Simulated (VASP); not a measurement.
# CdSnS2 (P4/mmm) in VASP: single point with PBEsol

Aim: the single point of CdSnS2 with PBEsol.

Everything below comes from runs of VASP 6.6.1. Logs are shortened: lines on timing, memory, paths and dates and some standing lists are left out, and cuts for length are marked.

## 1. The cell of the first run

The structure is tetragonal, space group P4/mmm (No. 123). Conventional cell: a = 4.009 Å, b = 4.009 Å, c = 5.505 Å, α = 90.00°, β = 90.00°, γ = 90.00°. Within 3.6 Å of Cd (site symmetry 4/mmm) lie 6 S at 2.75 to 2.83 Å. Sn (site symmetry 4/mmm) has 6 S at 2.75 to 2.83 Å within 3.6 Å. S (site symmetry 4/mmm) has 2 Cd at 2.75 Å and 4 Sn at 2.83 Å within 3.6 Å. Within 3.6 Å of S (site symmetry 4/mmm) lie 2 Sn at 2.75 Å and 4 Cd at 2.83 Å.

## 2. Single point, PBEsol (Pb replaced by Sn, lengths x 0.992, strained)

Input file INCAR:

```
PREC = Accurate
ENCUT = 520
EDIFF = 1E-6
ISMEAR = 0
SIGMA = 0.1
LREAL = F
LASPH = T
NELM = 100
ALGO = Normal
ISIF = 2
LWAVE = F
LCHARG = T
GGA = PS
LELF = T
LVHAR = T
NBANDS = 27
```

Input file KPOINTS:

```
Automatic mesh
0
Gamma
  10 10 8
```

Input file POSCAR:

```
CdSnS2
1.0
    4.0088497559      0.0000000000      0.0000000000
    0.0000000000      4.0088497559      0.0000000000
    0.0000000000      0.0000000000      5.5048918134
Cd Sn S
1 1 2
Direct
    0.0000000000      0.0000000000      0.0000000000
    0.5000000000      0.5000000000      0.5000000000
    0.0000000000      0.0000000000      0.5000000000
    0.5000000000      0.5000000000      0.0000000000
```

Potentials or basis: VASP PAW PBE potentials, release 64 (Cd, Sn_d, S).

On the command line:

```bash
$ cat potpaw_PBE.64/Cd/POTCAR potpaw_PBE.64/Sn_d/POTCAR potpaw_PBE.64/S/POTCAR > POTCAR
$ mpirun -np 1 vasp_std > vasp.out
```

OUTCAR:

```text
PREC = Accurate
   ENCUT = 520
   EDIFF = 1E-6
   ISMEAR = 0
   LREAL = F
   LASPH = T
   NELM = 100
   ISIF = 2
   GGA = PS

 ion  position               nearest neighbor table
   1  0.000  0.000  0.000-   3 2.75   3 2.75   4 2.83   4 2.83   4 2.83   4 2.83
   2  0.500  0.500  0.500-   4 2.75   4 2.75   3 2.83   3 2.83   3 2.83   3 2.83
   3  0.000  0.000  0.500-   1 2.75   1 2.75   2 2.83   2 2.83   2 2.83   2 2.83
   4  0.500  0.500  0.000-   2 2.75   2 2.75   1 2.83   1 2.83   1 2.83   1 2.83

  LATTYP: Found a simple tetragonal cell.
 ALAT       =     4.0088497559
 C/A-ratio  =     1.3731848656

  Lattice vectors:

 A1 = (   4.0088497559,   0.0000000000,   0.0000000000)
 A2 = (   0.0000000000,   4.0088497559,   0.0000000000)
 A3 = (   0.0000000000,   0.0000000000,   5.5048918134)

Analysis of symmetry for initial positions (statically):
=====================================================================
 Subroutine PRICEL returns:
 Original cell was already a primitive cell.

 Routine SETGRP: Setting up the symmetry group for a
 simple tetragonal supercell.

 Subroutine GETGRP returns: Found 16 space group operations
 (whereof 16 operations were pure point group operations)
 out of a pool of 16 trial point group operations.

The static configuration has the point symmetry D_4h.

Analysis of symmetry for dynamics (positions and initial velocities):
=====================================================================
 Subroutine PRICEL returns:
 Original cell was already a primitive cell.

 Routine SETGRP: Setting up the symmetry group for a
 simple tetragonal supercell.

 Subroutine GETGRP returns: Found 16 space group operations
 (whereof 16 operations were pure point group operations)
 out of a pool of 16 trial point group operations.

The dynamic configuration has the point symmetry D_4h.

 Subroutine INISYM returns: Found 16 space group operations
 (whereof 16 operations are pure point group operations),
 and found     1 'primitive' translations

----------------------------------------------------------------------------------------

                                     Primitive cell

  volume of cell :      88.4684

  direct lattice vectors                    reciprocal lattice vectors
     4.008849756  0.000000000  0.000000000     0.249448111  0.000000000  0.000000000
     0.000000000  4.008849756  0.000000000     0.000000000  0.249448111  0.000000000
     0.000000000  0.000000000  5.504891813     0.000000000  0.000000000  0.181656613

  length of vectors
     4.008849756  4.008849756  5.504891813     0.249448111  0.249448111  0.181656613

  position of ions in fractional coordinates (direct lattice)
     0.000000000  0.000000000  0.000000000
     0.500000000  0.500000000  0.500000000
     0.000000000  0.000000000  0.500000000
     0.500000000  0.500000000  0.000000000

  ion indices of the primitive-cell ions
   primitive index   ion index
                 1           1
                 2           2
                 3           3
                 4           4

----------------------------------------------------------------------------------------

 KPOINTS: Automatic mesh

Automatic generation of k-mesh.
 Grid dimensions read from file:
 generate k-points for:   10   10    8

 Generating k-lattice:

  Cartesian coordinates                     Fractional coordinates (reciprocal lattice)
     0.024944811  0.000000000  0.000000000     0.100000000  0.000000000  0.000000000
     0.000000000  0.024944811  0.000000000     0.000000000  0.100000000  0.000000000
     0.000000000  0.000000000  0.022707077     0.000000000  0.000000000  0.125000000

  Length of vectors
     0.024944811  0.024944811  0.022707077

  Shift w.r.t. Gamma in fractional coordinates (k-lattice)
     0.000000000  0.000000000  0.000000000

 Subroutine IBZKPT returns following result:
 ===========================================

 Found    105 irreducible k-points:

 Following reciprocal coordinates:
            Coordinates               Weight
  0.000000  0.000000  0.000000      1.000000
  0.100000  0.000000  0.000000      4.000000
  0.200000  0.000000  0.000000      4.000000
  0.300000  0.000000  0.000000      4.000000
  0.400000  0.000000  0.000000      4.000000
  0.500000  0.000000  0.000000      2.000000
[... 16 lines left out ...]
  0.100000  0.000000  0.125000      8.000000
  0.200000  0.000000  0.125000      8.000000
 [... further k-points ...]
   k-points           NKPTS =    105   k-points in BZ     NKDIM =    105   number of bands    NBANDS=     27
   number of dos      NEDOS =    301   number of ions     NIONS =      4
   total plane-waves  NPLWV =  37800
   dimension x,y,z NGX =    30 NGY =   30 NGZ =   42
   dimension x,y,z NGXF=    60 NGYF=   60 NGZF=   84
   ions per type =               1   1   2
   NGX,Y,Z   is equivalent  to a cutoff of  12.44, 12.44, 12.68 a.u.
   NGXF,Y,Z  is equivalent  to a cutoff of  24.88, 24.88, 25.37 a.u.
 SYSTEM =  unknown system
   PREC   = accura    normal or accurate (medium, high low for compatibility)
   ISTART =      0    job   : 0-new  1-cont  2-samecut
   ICHARG =      2    charge: 1-file 2-atom 10-const
   ISPIN  =      1    spin polarized calculation?
   LNONCOLLINEAR =      F non collinear calculations
   LSORBIT =      F    spin-orbit coupling
   LASPH  =      T    aspherical Exc in radial PAW
   ENCUT  =  520.0 eV  38.22 Ry    6.18 a.u.   7.45  7.45 10.24*2*pi/ulx,y,z
   NELM   =    100;   NELMIN=  2; NELMDL= -5     # of ELM steps
   EDIFF  = 0.1E-05   stopping-criterion for ELM
   LREAL  =      F    real-space projection
   EDIFFG = 0.1E-04   stopping-criterion for IOM
   NSW    =      0    number of steps for IOM
   IBRION =     -1    ionic relax: 0-MD 1-quasi-New 2-CG
   NFREE  =      0    steps in history (QN), initial steepest desc. (CG)
   ISIF   =      2    stress and relaxation
   ISYM   =      2    0-nonsym 1-usesym 2-fastsym
   POTIM  = 0.5000    time-step for ionic-motion
   TEBEG  =    0.0;   TEEND  =   0.0 temperature during run
   PSTRESS=    0.0 pullay stress
   NELECT =      38.0000    total number of electrons
   NUPDOWN=      -1.0000    fix difference up-down
   EMIN   =  10.00;   EMAX   =-10.00  energy-range for DOS
   EFERMI =   0.00;   METHOD = LEGACY
   ISMEAR =     0;   SIGMA  =   0.10  broadening in eV -4-tet -1-fermi 0-gaus
   EFERMI_NEDOS =   21; number of points for ismear=-14 and -15
   IALGO  =     38    algorithm
   IMIX   =      4    mixing-type and parameters
     AMIX     =   0.40;   BMIX     =  1.00
     AMIX_MAG =   1.60;   BMIX_MAG =  1.00
  volume/ion in A,a.u.               =      22.12       149.25
  Fermi-wavevector in a.u.,A,eV,Ry     =   1.235207  2.334204 20.758919  1.525738
  Thomas-Fermi vector in A             =   2.369866
   LORBIT       =      0    0 simple, 1 ext, 2 COOP (PROOUT), +10 PAW based schemes
   GGA     = PS    functional components
   LHFCALC =     F    Hartree Fock is set to
   AEXX    =    0.0000 exact exchange contribution
   IVDW    =     0    specifies the selected vdW correction
   LEPSILON=     F    determine dielectric tensor
   LRPA    =     F    only Hartree local field effects (RPA)
 non-spin polarized calculation
 Gauss-broadening in eV      SIGMA  =   0.10
  energy-cutoff  :      520.00
  volume of cell :       88.47
 maximum number of plane-waves:      2421
 NGX is ok and might be reduce to    30
   NGX = 15   NGY = 15   NGZ = 21

 number of electron      38.0000015 magnetization

 Free energy of the ion-electron system (eV)
  ---------------------------------------------------
  ext. energy  EPLUGINS =         0.00000000
  ---------------------------------------------------
  free energy    TOTEN  =       -16.06963986 eV

  energy without entropy =      -16.06776709  energy(sigma->0) =      -16.06870348

 E-fermi :   5.5322     XC(G=0): -10.3474

 val. band max:        5.5240792918   @ k =   0.5000   0.3000   0.0000
 cond. band min:       5.6306701080   @ k =   0.3000   0.2000   0.5000
 fundamental gap:      0.1065908162
 Fermi energy:         5.5322470780

 k-point     1 :       0.0000    0.0000    0.0000
  band No.  band energies     occupation
      1     -15.9730      2.00000
      2     -15.9693      2.00000
      3     -15.9500      2.00000
      4     -15.9250      2.00000
      5     -15.9250      2.00000
      6      -8.7268      2.00000
[... 19 lines left out ...]
     26      12.2019      0.00000
     27      12.6574      0.00000

 k-point     2 :       0.1000    0.0000    0.0000
  band No.  band energies     occupation
      1     -15.9719      2.00000
      2     -15.9670      2.00000
      3     -15.9514      2.00000
      4     -15.9258      2.00000
      5     -15.9249      2.00000
      6      -8.6705      2.00000
[... 19 lines left out ...]
     26      12.2694      0.00000
     27      12.7038      0.00000

 k-point     3 :       0.2000    0.0000    0.0000
  band No.  band energies     occupation
      1     -15.9702      2.00000
      2     -15.9595      2.00000
      3     -15.9551      2.00000
      4     -15.9279      2.00000
      5     -15.9247      2.00000
      6      -8.5080      2.00000
[... 19 lines left out ...]
     26      12.4721      0.00000
     27      12.5723      0.00000

 k-point     4 :       0.3000    0.0000    0.0000
  band No.  band energies     occupation
      1     -15.9686      2.00000
      2     -15.9598      2.00000
      3     -15.9497      2.00000
      4     -15.9306      2.00000
      5     -15.9244      2.00000
      6      -8.2601      2.00000
[... 19 lines left out ...]
     26      11.6634      0.00000
     27      12.8086      0.00000
[... 516 lines left out ...]
      4     -15.9250      2.00000
      5     -15.9250      2.00000
      6      -8.6792      2.00000
[... 19 lines left out ...]
     26      12.4548      0.00000
     27      12.4548      0.00000

 k-point    23 :       0.1000    0.0000    0.1250
  band No.  band energies     occupation
      1     -15.9707      2.00000
      2     -15.9668      2.00000
      3     -15.9514      2.00000
      4     -15.9259      2.00000
      5     -15.9250      2.00000
      6      -8.6237      2.00000
[... 19 lines left out ...]
     26      12.4367      0.00000
     27      12.4924      0.00000

 k-point    24 :       0.2000    0.0000    0.1250
  band No.  band energies     occupation
      1     -15.9693      2.00000
      2     -15.9591      2.00000
      3     -15.9552      2.00000
      4     -15.9280      2.00000
      5     -15.9247      2.00000
      6      -8.4635      2.00000
[... 19 lines left out ...]
     26      12.2518      0.00000
     27      12.3092      0.00000

 [... further k-points ...]
[... 5 lines left out ...]
  --------------------------------------------------------------------------------------
  -------------------------------------------------------------------------------------
  Total       -1.3237575     -1.3237575      0.2124227      0.0000000      0.0000000      0.0000000
  in kB      -23.9734570    -23.9734570      3.8470082      0.0000000      0.0000000      0.0000000
  external PRESSURE =     -14.6999686 kB  Pullay stress =       0.0000000 kB

 VOLUME and BASIS-vectors are now :
 -----------------------------------------------------------------------------
  energy-cutoff  :      520.00
  volume of cell :       88.47
      direct lattice vectors                 reciprocal lattice vectors
     4.008849756  0.000000000  0.000000000     0.249448111  0.000000000  0.000000000
     0.000000000  4.008849756  0.000000000     0.000000000  0.249448111  0.000000000
     0.000000000  0.000000000  5.504891813     0.000000000  0.000000000  0.181656613

 POSITION                                       TOTAL-FORCE (eV/Angst)
 -----------------------------------------------------------------------------------
      0.00000      0.00000      0.00000         0.000000      0.000000      0.000000
      2.00442      2.00442      2.75245         0.000000      0.000000      0.000000
      0.00000      0.00000      2.75245         0.000000      0.000000      0.000000
      2.00442      2.00442      0.00000         0.000000      0.000000      0.000000
 -----------------------------------------------------------------------------------
    total drift:                                0.000000      0.000000      0.000000

  FREE ENERGIE OF THE ION-ELECTRON SYSTEM (eV)
  ---------------------------------------------------
  free  energy   TOTEN  =       -16.0696398642 eV

  energy  without entropy=      -16.0677670887  energy(sigma->0) =      -16.06870348
```

Wall time 2.1 min (1 thread of AMD EPYC 7R13 (Zen 3), shared host); peak memory 0.33 GiB.

What came out:

```
Free energy            : -16.0696 eV
Pressure               : -1.5 GPa
Band gap on the k mesh : zero (bands 19 and 20 overlap by 1.72 eV)
```

Levels at points of the mesh, in eV from the Fermi level:
| k point | band 15 | band 16 | band 17 | band 18 | band 19 | band 20 | band 21 | band 22 | band 23 | band 24 |
| --- | --- | --- | --- | --- | --- | --- | --- | --- | --- | --- |
| (0.00, 0.00, 0.00) | -4.00 | -4.00 | -2.54 | -2.25 | -2.25 | -1.14 | 3.34 | 5.58 | 5.58 | 6.36 |
| (0.50, 0.00, 0.00) | -4.52 | -3.96 | -2.60 | -1.81 | -0.17 | 0.76 | 2.12 | 3.13 | 3.31 | 4.78 |
| (0.50, 0.50, 0.00) | -5.67 | -4.36 | -3.60 | -3.54 | -3.54 | -1.25 | 3.65 | 3.65 | 6.00 | 6.00 |
| (0.00, 0.00, 0.50) | -3.50 | -3.50 | -2.77 | -2.77 | -0.97 | 0.88 | 2.89 | 3.80 | 4.78 | 4.88 |
| (0.50, 0.00, 0.50) | -2.44 | -2.39 | -1.61 | -1.49 | 0.22 | 0.86 | 1.40 | 1.41 | 3.00 | 3.85 |
| (0.50, 0.50, 0.50) | -5.32 | -4.42 | -4.42 | -4.30 | -0.55 | 1.89 | 2.18 | 4.89 | 4.89 | 5.07 |

Caveat: the cell differs from its parent crystal (Pb replaced by Sn, lengths x 0.992, strained); the PAW data sets were made with another functional, which shifts forces and pressure a little; spin-orbit coupling is left out, which moves the levels of the heavy elements.

The gap in the log of VASP goes by the Fermi energy; the results here count the filled bands.